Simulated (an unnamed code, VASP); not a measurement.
# Si90N119 (V_N): VASP beside the unnamed code, part 2 of 2

One calculation is typed for both programs; each brings its own data sets. How far apart do they land? Of the first pair: The structure shown is the start of the unnamed-code relaxation below; VASP solves that cell, so the two are compared at the walk's first step.

VASP 6.6.1 and the unnamed code.

So far. Step 3 (VASP: single point, PBEsol, start cell, pair 1): The run ends at a pressure of -0.17 GPa, with forces up to 2.8 eV/Å.

## (6) VASP: single point, PBEsol, relaxed atoms in a fixed cell, pair 2

Level of this step: PBEsol; plane waves and PAW (Si, N) (VASP).

The same cell, functional and mesh now go to VASP, with its own data sets.

File INCAR:

```
SYSTEM = Si90N119
PREC = Accurate
ENCUT = 520
EDIFF = 1E-06
NELM = 120
ISMEAR = 0
SIGMA = 0.01
LREAL = Auto
ALGO = Normal
GGA = PS
NELECT = 954
NBANDS = 623
LORBIT = 11
LWAVE = .FALSE.
LCHARG = .FALSE.
ISIF = 2
ISYM = 0
LASPH = .TRUE.
GGA_COMPAT = .FALSE.
EFERMI = MIDGAP
```

File POSCAR:

```
Si90N119
1.0
   11.4366837200      6.6029724200      0.0000000000
  -11.4366837200      6.6029724200      0.0000000000
    0.0000000000      0.0000000000     14.5512817500
Si N
90 119
Direct
    0.0193000000      0.8066000000      0.1500700000
    0.3528000000      0.4732500000      0.1499600000
[... 17 atom lines left out ...]
    0.3529600000      0.4731700000      0.3498200000
[... 9 atom lines left out ...]
    0.8590900000      0.5450300000      0.3500300000
[... 1 atom line left out ...]
    0.4538600000      0.3144300000      0.3494500000
[... 2 atom lines left out ...]
    0.6471500000      0.5274300000      0.2501800000
[... 2 atom lines left out ...]
    0.3526000000      0.4754200000      0.5500500000
[... 2 atom lines left out ...]
    0.5456300000      0.6869100000      0.4500700000
[... 2 atom lines left out ...]
    0.4748400000      0.1195300000      0.4500100000
    0.8070300000      0.7873800000      0.4503300000
    0.1933200000      0.2132100000      0.5500500000
[... 1 atom line left out ...]
    0.8611300000      0.5457000000      0.5500500000
[... 1 atom line left out ...]
    0.4476800000      0.3072700000      0.5500500000
[... 2 atom lines left out ...]
    0.6468700000      0.5272000000      0.4511900000
[... 2 atom lines left out ...]
    0.3529700000      0.4731700000      0.7502800000
[... 2 atom lines left out ...]
    0.5456400000      0.6869200000      0.6500300000
[... 2 atom lines left out ...]
    0.4748400000      0.1195300000      0.6500800000
    0.8070300000      0.7874000000      0.6497800000
[... 2 atom lines left out ...]
    0.8590700000      0.5450400000      0.7500600000
[... 1 atom line left out ...]
    0.4538700000      0.3144400000      0.7506400000
[... 2 atom lines left out ...]
    0.6468500000      0.5272100000      0.6488700000
[... 17 atom lines left out ...]
    0.6471500000      0.5274400000      0.8499100000
[... 26 atom lines left out ...]
    0.3335000000      0.3332400000      0.3508000000
[... 3 atom lines left out ...]
    0.6665400000      0.6669800000      0.2509800000
[... 7 atom lines left out ...]
    0.4571600000      0.2434900000      0.2503400000
[... 6 atom lines left out ...]
    0.7858100000      0.5428700000      0.2504100000
[... 1 atom line left out ...]
    0.5761300000      0.4536100000      0.3512500000
[... 1 atom line left out ...]
    0.9998900000      0.6666600000      0.5500500000
    0.3354000000      0.3359800000      0.5500500000
[... 3 atom lines left out ...]
    0.6657400000      0.6660000000      0.4516800000
    0.2136900000      0.4572600000      0.5500500000
    0.5480100000      0.1232800000      0.5500500000
    0.8798500000      0.7888900000      0.5500600000
[... 1 atom line left out ...]
    0.4250700000      0.5461100000      0.4502900000
[... 2 atom lines left out ...]
    0.4609300000      0.2458100000      0.4506300000
[... 1 atom line left out ...]
    0.2132700000      0.0926100000      0.5500500000
    0.5423400000      0.7568900000      0.5500500000
    0.8775800000      0.4234000000      0.5500500000
[... 2 atom lines left out ...]
    0.7838500000      0.5399900000      0.4515400000
[... 3 atom lines left out ...]
    0.3335000000      0.3332400000      0.7493000000
[... 3 atom lines left out ...]
    0.6657600000      0.6660400000      0.6484600000
[... 4 atom lines left out ...]
    0.4250900000      0.5461100000      0.6498000000
[... 2 atom lines left out ...]
    0.4609200000      0.2457900000      0.6494700000
[... 6 atom lines left out ...]
    0.7838300000      0.5400000000      0.6485400000
[... 1 atom line left out ...]
    0.5761300000      0.4536200000      0.7488400000
[... 14 atom lines left out ...]
    0.4571600000      0.2434900000      0.8497500000
[... 6 atom lines left out ...]
    0.7858000000      0.5428700000      0.8496800000
[... 2 atom lines left out ...]
    0.9098700000      0.1200500000      0.9499900000
```

File KPOINTS:

```
Points of the shifted mesh
1
Reciprocal
 0.2500000000  0.2500000000  0.2500000000 1
```

Potentials, in the order of the species: Si and N (PBE family, release 64).

Command:

```bash
$ export OMP_NUM_THREADS=3
$ mpirun -np 1 vasp_std
```

Log:

```text
[banner, memory and clock lines left out]
running    1 mpi-ranks, on    1 nodes
[...]
Offloading initialized ...    1 GPUs detected
[...]
[... a notice as in an earlier step ...]

 LDA part: xc-table for (Slater+PW92), standard interpolation
 POSCAR, INCAR and KPOINTS ok, starting setup
[...]
entering main loop
       N       E                     dE             d eps       ncg     rms          rms(c)
DAV:   1     0.455016258192E+04    0.45502E+04   -0.47191E+05  1246   0.142E+03
DAV:   2    -0.157690347841E+04   -0.61271E+04   -0.58889E+04  1525   0.304E+02
DAV:   3    -0.202489822446E+04   -0.44799E+03   -0.44444E+03  1500   0.843E+01
DAV:   4    -0.203539531654E+04   -0.10497E+02   -0.10457E+02  1588   0.132E+01
DAV:   5    -0.203564298467E+04   -0.24767E+00   -0.24731E+00  1524   0.201E+00BRMIX: very serious problems
 the old and the new charge density differ
 old charge density:   955.00000 new  954.00000
    0.111E+02
DAV:   6    -0.180529861444E+04    0.23034E+03   -0.87982E+02  1452   0.315E+01    0.507E+01
DAV:   7    -0.180183126461E+04    0.34673E+01   -0.42615E+01  1556   0.730E+00    0.233E+01
DAV:   8    -0.180035661390E+04    0.14747E+01   -0.30899E+00  1476   0.235E+00    0.788E+00
DAV:   9    -0.180014639311E+04    0.21022E+00   -0.55511E-01  1532   0.101E+00    0.118E+00
[...]
DAV:  16    -0.180017514883E+04   -0.31892E-04   -0.24246E-05  1508   0.508E-03    0.547E-03
DAV:  17    -0.180017515573E+04   -0.69040E-05   -0.83374E-06  1204   0.318E-03    0.266E-03
DAV:  18    -0.180017515581E+04   -0.77362E-07   -0.89664E-07  1028   0.133E-03
   1 F= -.18001752E+04 E0= -.18001752E+04  d E =0.000000E+00
```

Parts of OUTCAR (step 6):

```text
  FREE ENERGIE OF THE ION-ELECTRON SYSTEM (eV)
  ---------------------------------------------------
  free  energy   TOTEN  =     -1800.1751558078 eV

  energy  without entropy=    -1800.1751558078  energy(sigma->0) =    -1800.17515581
```

The run ends at a pressure of -0.75 GPa, with forces up to 0.022 eV/Å.

## (7) Side by side

Compared:

| quantity | unnamed code | VASP | difference |
| --- | --- | --- | --- |
| gap on the k mesh (eV) | 2.488 | 2.464 | +0.023 |

A gap on the mesh is an upper bound, since the band edges may lie between its points. The cell carries a charge of +1 e against a uniform background, so its pressure also hangs on how the neutralising background is counted, and in a defect's cell a gap may be the spacing between its levels.

## (8) Outcome

- r.m.s. force difference (single point, PBEsol, start cell, pair 1): 1.6 % of the r.m.s. force
- difference in gap on the k mesh (single point, PBEsol, relaxed atoms in a fixed cell, pair 2): 0.023 eV

**Reading.** The r.m.s. force difference is 1.6 % of the r.m.s. force (single point, PBEsol, start cell, pair 1), within the 3 % picked in this series as the mark of a large difference. How closely two codes agree says nothing of how well the functional describes the real material.

[Lines on the potential files, build, host, timing and source positions are cut from VASP's logs without a mark.]

[Logs are printed without paths, hosts, clocks, repeated set-up lines and the standing remarks that a program may print on its own settings, such as how far it seeks lower states.]

[Hosts, paths, dates, database ids (printed as entryN), source tags and the programs' standing remarks are cut or masked in the printed files.]

[VASP runs that did not converge can be left out without a line of their own.]
